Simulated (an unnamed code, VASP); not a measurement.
# Cross-check of TiC between VASP and the unnamed code

Wanted: the spread between two codes on one cell, functional and k mesh. The cell is taken from a series of runs on this material, whose earlier steps may have relaxed, scaled, displaced or heated it; both programs get it as it stands.

Calculated with the unnamed code; plane waves, with VASP 6.6.1 beside it; PBEsol.

**1. Set-up**

The structure is cubic, space group Fm-3m (No. 225). Conventional cell: a = 4.293 Å, b = 4.293 Å, c = 4.293 Å, α = 90.00°, β = 90.00°, γ = 90.00°. Nearest to Ti lie 6 C at 2.15 Å. Nearest to C lie 6 Ti at 2.15 Å. Farther neighbours are not listed.

Coordinates:

```cif
data_structure
_symmetry_space_group_name_H-M 'P 1'
_symmetry_Int_Tables_number 1
_cell_length_a 3.0358
_cell_length_b 3.0358
_cell_length_c 3.0358
_cell_angle_alpha 60.000
_cell_angle_beta 60.000
_cell_angle_gamma 60.000
_cell_volume 19.78
loop_
_atom_site_label
_atom_site_type_symbol
_atom_site_fract_x
_atom_site_fract_y
_atom_site_fract_z
_atom_site_occupancy
Ti1 Ti 0.00000 0.00000 0.00000 1
C2 C 0.50000 0.50000 0.50000 1
```

**2. VASP: zone-centre phonons, PBEsol**

Second derivatives magnify differences that forces hide, and they need a tight electronic threshold.

Lines of VASP's logs that name or quote its potential files are left out.

INCAR reads:

```
SYSTEM = TiC
PREC = Accurate
ENCUT = 600
EDIFF = 1E-08
NELM = 120
ISMEAR = 1
SIGMA = 0.2
LREAL = .FALSE.
ALGO = Normal
GGA = PS
NBANDS = 14
LASPH = .TRUE.
LORBIT = 11
LWAVE = .FALSE.
LCHARG = .FALSE.
ISIF = 2
IBRION = 8
GGA_COMPAT = .FALSE.
KPAR = 2
```

POSCAR reads:

```
TiC
1.0
    0.0000000000      2.1466237941      2.1466237941
    2.1466237941      0.0000000000      2.1466237941
    2.1466237941      2.1466237941      0.0000000000
Ti C
1 1
Direct
    0.0000000000      0.0000000000      0.0000000000
    0.5000000000      0.5000000000      0.5000000000
```

KPOINTS reads:

```
Automatic mesh
0
Gamma
16 16 16
0 0 0
```

PAW data sets: Ti_sv and C (PBE family, release 64).

The run is started by

```
mpirun -np 2 vasp_std
```

Numbers of over 12 decimals in the logs are rounded to 6 here.

Log:

```text
[banner, memory and clock lines left out]
running    2 mpi-ranks, on    1 nodes
 distrk:  each k-point on    1 cores,    2 groups
 distr:  one band on    1 cores,    1 groups

 POSCAR found type information on POSCAR TiC
 POSCAR found :  2 types and       2 ions
|                                                                             |
|               ----> ADVICE to this user running VASP <----                  |
|                                                                             |
|     You enforced a specific xc type in the INCAR file but a different       |
|     [... a line on the potential file left out ...]
|     I HOPE YOU KNOW WHAT YOU ARE DOING!                                     |
|                                                                             |

 LDA part: xc-table for (Slater+PW92), standard interpolation
 POSCAR, INCAR and KPOINTS ok, starting setup
 FFT: planning ... GRIDC
 FFT: planning ... GRID_SOFT
 FFT: planning ... GRID
 WAVECAR not read
 entering main loop
       N       E                     dE             d eps       ncg     rms          rms(c)
DAV:   1     0.128236173327E+03    0.12824E+03   -0.88936E+03  4068   0.152E+03
DAV:   2    -0.161443785742E+02   -0.14438E+03   -0.13578E+03  4258   0.369E+02
DAV:   3    -0.247707955614E+02   -0.86264E+01   -0.83643E+01  5348   0.870E+01
DAV:   4    -0.251516611943E+02   -0.38087E+00   -0.38023E+00  5052   0.164E+01
DAV:   5    -0.251606539160E+02   -0.89927E-02   -0.89921E-02  5424   0.231E+00    0.190E+01
DAV:   6    -0.203587635155E+02    0.48019E+01   -0.12542E+01  5788   0.602E+01    0.664E+00
DAV:   7    -0.198436953541E+02    0.51507E+00   -0.20157E+00  4960   0.213E+01    0.529E+00
DAV:   8    -0.198101662558E+02    0.33529E-01   -0.11295E-01  4554   0.421E+00    0.312E+00
DAV:   9    -0.198056761419E+02    0.44901E-02   -0.10147E-01  4932   0.386E+00    0.811E-01
DAV:  10    -0.198042735059E+02    0.14026E-02   -0.98888E-03  5606   0.137E+00    0.707E-01
DAV:  11    -0.198021283740E+02    0.21451E-02   -0.54326E-03  4342   0.111E+00    0.132E-01
DAV:  12    -0.198021207061E+02    0.76680E-05   -0.35633E-04  4654   0.221E-01    0.415E-02
DAV:  13    -0.198021117232E+02    0.89829E-05   -0.15365E-05  5228   0.339E-02    0.575E-03
DAV:  14    -0.198021111422E+02    0.58097E-06   -0.46115E-07  5152   0.909E-03    0.229E-03
DAV:  15    -0.198021110355E+02    0.10668E-06   -0.11059E-07  6446   0.444E-03    0.926E-04
DAV:  16    -0.198021110283E+02    0.72234E-08   -0.20882E-08  4218   0.225E-03
   1 F= -.19802111E+02 E0= -.19801977E+02  d E =-.402522E-03
 Linear response reoptimize wavefunctions to high precision
DAV:   1    -0.198021110272E+02    0.10609E-08   -0.66410E-10  3114   0.341E-04
DAV:   2    -0.198021110272E+02   -0.23419E-10   -0.87689E-11  2396   0.117E-04
 Linear response DOF=           2
 Linear response progress:
  Degree of freedom:   1/  2
       N       E                     dE             d eps       ncg     rms          rms(c)
RMM:   1    -0.695572705469E+00   -0.69557E+00    0.57494E+00  9863   0.138E+02
RMM:   2    -0.668787508616E+00    0.26785E-01   -0.24414E-01 16583   0.500E+00    0.231E-01
RMM:   3    -0.667191287265E+00    0.15962E-02   -0.18624E-02 19454   0.117E+00    0.114E-01
RMM:   4    -0.666361614968E+00    0.82967E-03   -0.78948E-03 21262   0.525E-01    0.220E-02
RMM:   5    -0.666916373732E+00   -0.55476E-03   -0.12511E-03 22486   0.210E-01    0.105E-02
RMM:   6    -0.667249127552E+00   -0.33275E-03   -0.33204E-04 22537   0.915E-02    0.755E-03
RMM:   7    -0.667721165652E+00   -0.47204E-03   -0.79147E-05 20333   0.479E-02    0.502E-03
RMM:   8    -0.667643120569E+00    0.78045E-04   -0.39026E-05 22299   0.242E-02    0.843E-04
RMM:   9    -0.667602598501E+00    0.40522E-04   -0.25796E-05 22544   0.137E-02    0.862E-04
RMM:  10    -0.667631189977E+00   -0.28591E-04   -0.19657E-05 22056   0.814E-03    0.213E-04
RMM:  11    -0.667642540321E+00   -0.11350E-04   -0.17546E-05 22814   0.539E-03    0.333E-05
RMM:  12    -0.667641764405E+00    0.77592E-06   -0.12694E-05 23618   0.371E-03    0.774E-05
RMM:  13    -0.667644373022E+00   -0.26086E-05   -0.10291E-05 21759   0.282E-03    0.437E-05
RMM:  14    -0.667645139123E+00   -0.76610E-06   -0.80387E-06 23228   0.219E-03    0.411E-05
RMM:  15    -0.667645154600E+00   -0.15477E-07   -0.74346E-06 24051   0.177E-03    0.560E-05
RMM:  16    -0.667645160243E+00   -0.56433E-08   -0.59587E-06 22376   0.148E-03    0.702E-05
RMM:  17    -0.667645661568E+00   -0.50132E-06   -0.51141E-06 20653   0.126E-03    0.662E-05
RMM:  18    -0.667645805185E+00   -0.14362E-06   -0.41872E-06 22841   0.109E-03    0.697E-05
RMM:  19    -0.667645885247E+00   -0.80062E-07   -0.40208E-06 22513   0.946E-04    0.769E-05
 first order change of Fermi-energy   0.53678E-04
 force on displaced ion       1 direction 1 : -10.442   0.000   0.000
 Linear response progress:
  Degree of freedom:   2/  2
       N       E                     dE             d eps       ncg     rms          rms(c)
RMM:   1    -0.124560064110E+00   -0.12456E+00   -0.38579E-02 21134   0.224E+00
RMM:   2    -0.116311243822E+00    0.82488E-02   -0.53653E-03 18994   0.544E-01    0.136E-01
RMM:   3    -0.116982584853E+00   -0.67134E-03   -0.18292E-03 19692   0.233E-01    0.634E-02
RMM:   4    -0.117965613263E+00   -0.98303E-03   -0.67216E-04 20163   0.142E-01    0.150E-02
RMM:   5    -0.118095812481E+00   -0.13020E-03   -0.14631E-04 22665   0.569E-02    0.257E-03
RMM:   6    -0.118082082616E+00    0.13730E-04   -0.18915E-05 22146   0.229E-02    0.116E-03
RMM:   7    -0.118084257507E+00   -0.21749E-05   -0.39241E-06 22928   0.107E-02    0.438E-04
RMM:   8    -0.118083847925E+00    0.40958E-06   -0.86014E-07 22892   0.515E-03    0.267E-04
RMM:   9    -0.118083243492E+00    0.60443E-06   -0.28900E-07 22900   0.271E-03    0.133E-04
RMM:  10    -0.118082872960E+00    0.37053E-06   -0.63410E-07 23036   0.147E-03    0.596E-05
RMM:  11    -0.118082705962E+00    0.16700E-06   -0.21571E-07 22941   0.759E-04    0.578E-05
RMM:  12    -0.118082772049E+00   -0.66087E-07   -0.21264E-08 22379   0.421E-04    0.945E-06
RMM:  13    -0.118082780952E+00   -0.89026E-08   -0.36124E-08 23833   0.226E-04    0.137E-05
 first order change of Fermi-energy   0.28514E-03
 force on displaced ion       2 direction 1 : -10.408   0.000   0.000
 Linear response finished
```

OUTCAR, selected parts (step 2):

```text
ion  position               nearest neighbor table
   1  0.000  0.000  0.000-   2 2.15   2 2.15   2 2.15   2 2.15   2 2.15   2 2.15
   2  0.500  0.500  0.500-   1 2.15   1 2.15   1 2.15   1 2.15   1 2.15   1 2.15

  LATTYP: Found a face centered cubic cell.
 ALAT       =     4.2932475882

 Subroutine GETGRP returns: Found 48 space group operations
 (whereof 48 operations were pure point group operations)

The static configuration has the point symmetry O_h .

 Found    145 irreducible k-points:

   k-points           NKPTS =    145   k-points in BZ     NKDIM =    145   number of bands    NBANDS=     14

   dimension x,y,z NGX =    24 NGY =   24 NGZ =   24
   dimension x,y,z NGXF=    48 NGYF=   48 NGZF=   48

   ENCUT  =  600.0 eV  44.10 Ry    6.64 a.u.   6.06  6.06  6.06*2*pi/ulx,y,z

   NELECT =      16.0000    total number of electrons

 k-points in reciprocal lattice and weights: Automatic mesh
   0.00000000  0.00000000  0.00000000       0.000
   0.06250000  0.00000000  0.00000000       0.002
   0.12500000  0.00000000  0.00000000       0.002
   0.18750000  0.00000000  0.00000000       0.002
   0.25000000  0.00000000  0.00000000       0.002
   0.31250000  0.00000000  0.00000000       0.002
   0.37500000  0.00000000  0.00000000       0.002
   0.43750000  0.00000000  0.00000000       0.002
   0.50000000  0.00000000  0.00000000       0.001
[...]
-0.31250000  0.50000000  0.18750000       0.003
  -0.25000000  0.50000000  0.25000000       0.001

 average (electrostatic) potential at core
       1 -70.5644       2 -44.2900

  Total        0.0199722      0.0199722      0.0199722      0.0000000      0.0000000     -0.0000000
  in kB        1.6174787      1.6174787      1.6174787      0.0000000      0.0000000     -0.0000000
  external PRESSURE =       1.6174787 kB  Pullay stress =       0.0000000 kB

  energy-cutoff  :      600.00
  volume of cell :       19.78
      direct lattice vectors                 reciprocal lattice vectors
     0.000000000  2.146623794  2.146623794    -0.232923907  0.232923907  0.232923907
     2.146623794  0.000000000  2.146623794     0.232923907 -0.232923907  0.232923907
     2.146623794  2.146623794  0.000000000     0.232923907  0.232923907 -0.232923907

 POSITION                                       TOTAL-FORCE (eV/Angst)
 -----------------------------------------------------------------------------------
      0.00000      0.00000      0.00000         0.000000     -0.000000      0.000000
      2.14662      2.14662      2.14662         0.000000      0.000000      0.000000
 -----------------------------------------------------------------------------------
    total drift:                                0.000000     -0.000000     -0.000000

 Eigenvectors and eigenvalues of the dynamical matrix
 ----------------------------------------------------

   1 f  =   16.281505 THz   102.299715 2PiTHz  543.092557 cm-1    67.334865 meV
             X         Y         Z           dx          dy          dz
      0.000000  0.000000  0.000000     0.448408    0.000000    0.000000
      2.146624  2.146624  2.146624    -0.893829   -0.000000   -0.000000

   2 f  =   16.281505 THz   102.299715 2PiTHz  543.092557 cm-1    67.334865 meV
             X         Y         Z           dx          dy          dz
      0.000000  0.000000  0.000000     0.000000    0.000000   -0.448408
      2.146624  2.146624  2.146624     0.000000    0.000000    0.893829

   3 f  =   16.281505 THz   102.299715 2PiTHz  543.092557 cm-1    67.334865 meV
             X         Y         Z           dx          dy          dz
      0.000000  0.000000  0.000000    -0.000000    0.448408    0.000000
      2.146624  2.146624  2.146624     0.000000   -0.893829   -0.000000

   4 f/i=    0.010612 THz     0.066676 2PiTHz    0.353971 cm-1     0.043887 meV
             X         Y         Z           dx          dy          dz
      0.000000  0.000000  0.000000    -0.862498   -0.033794    0.232131
      2.146624  2.146624  2.146624    -0.432690   -0.016954    0.116454

   5 f/i=    0.010612 THz     0.066676 2PiTHz    0.353971 cm-1     0.043887 meV
             X         Y         Z           dx          dy          dz
      0.000000  0.000000  0.000000     0.233273   -0.030396    0.862316
      2.146624  2.146624  2.146624     0.117027   -0.015249    0.432599

   6 f/i=    0.010612 THz     0.066676 2PiTHz    0.353971 cm-1     0.043887 meV
             X         Y         Z           dx          dy          dz
      0.000000  0.000000  0.000000    -0.024709    0.892672    0.038150
      2.146624  2.146624  2.146624    -0.012396    0.447828    0.019139

 ELASTIC MODULI CONTR FROM IONIC RELAXATION (kBar)
 Direction    XX          YY          ZZ          XY          YZ          ZX
 --------------------------------------------------------------------------------
 XX           0.0000      0.0000      0.0000      0.0000      0.0000      0.0000
 YY           0.0000      0.0000      0.0000      0.0000      0.0000      0.0000
 ZZ           0.0000      0.0000      0.0000      0.0000      0.0000      0.0000
 XY           0.0000      0.0000      0.0000      0.0000      0.0000      0.0000
 YZ           0.0000      0.0000      0.0000      0.0000      0.0000      0.0000
 ZX           0.0000      0.0000      0.0000      0.0000      0.0000      0.0000
 --------------------------------------------------------------------------------
```

(Continued in part 2 of 2.)

[Lines on the potential files, build, host, timing and source positions are cut from VASP's logs without a mark.]

[Logs are printed without paths, hosts, clocks, repeated set-up lines and the standing remarks that a program may print on its own settings, such as how far it seeks lower states.]

[Hosts, paths, dates, database ids (printed as entryN), source tags and the programs' standing remarks are cut or masked in the printed files.]

[VASP runs that did not converge can be left out without a line of their own.]
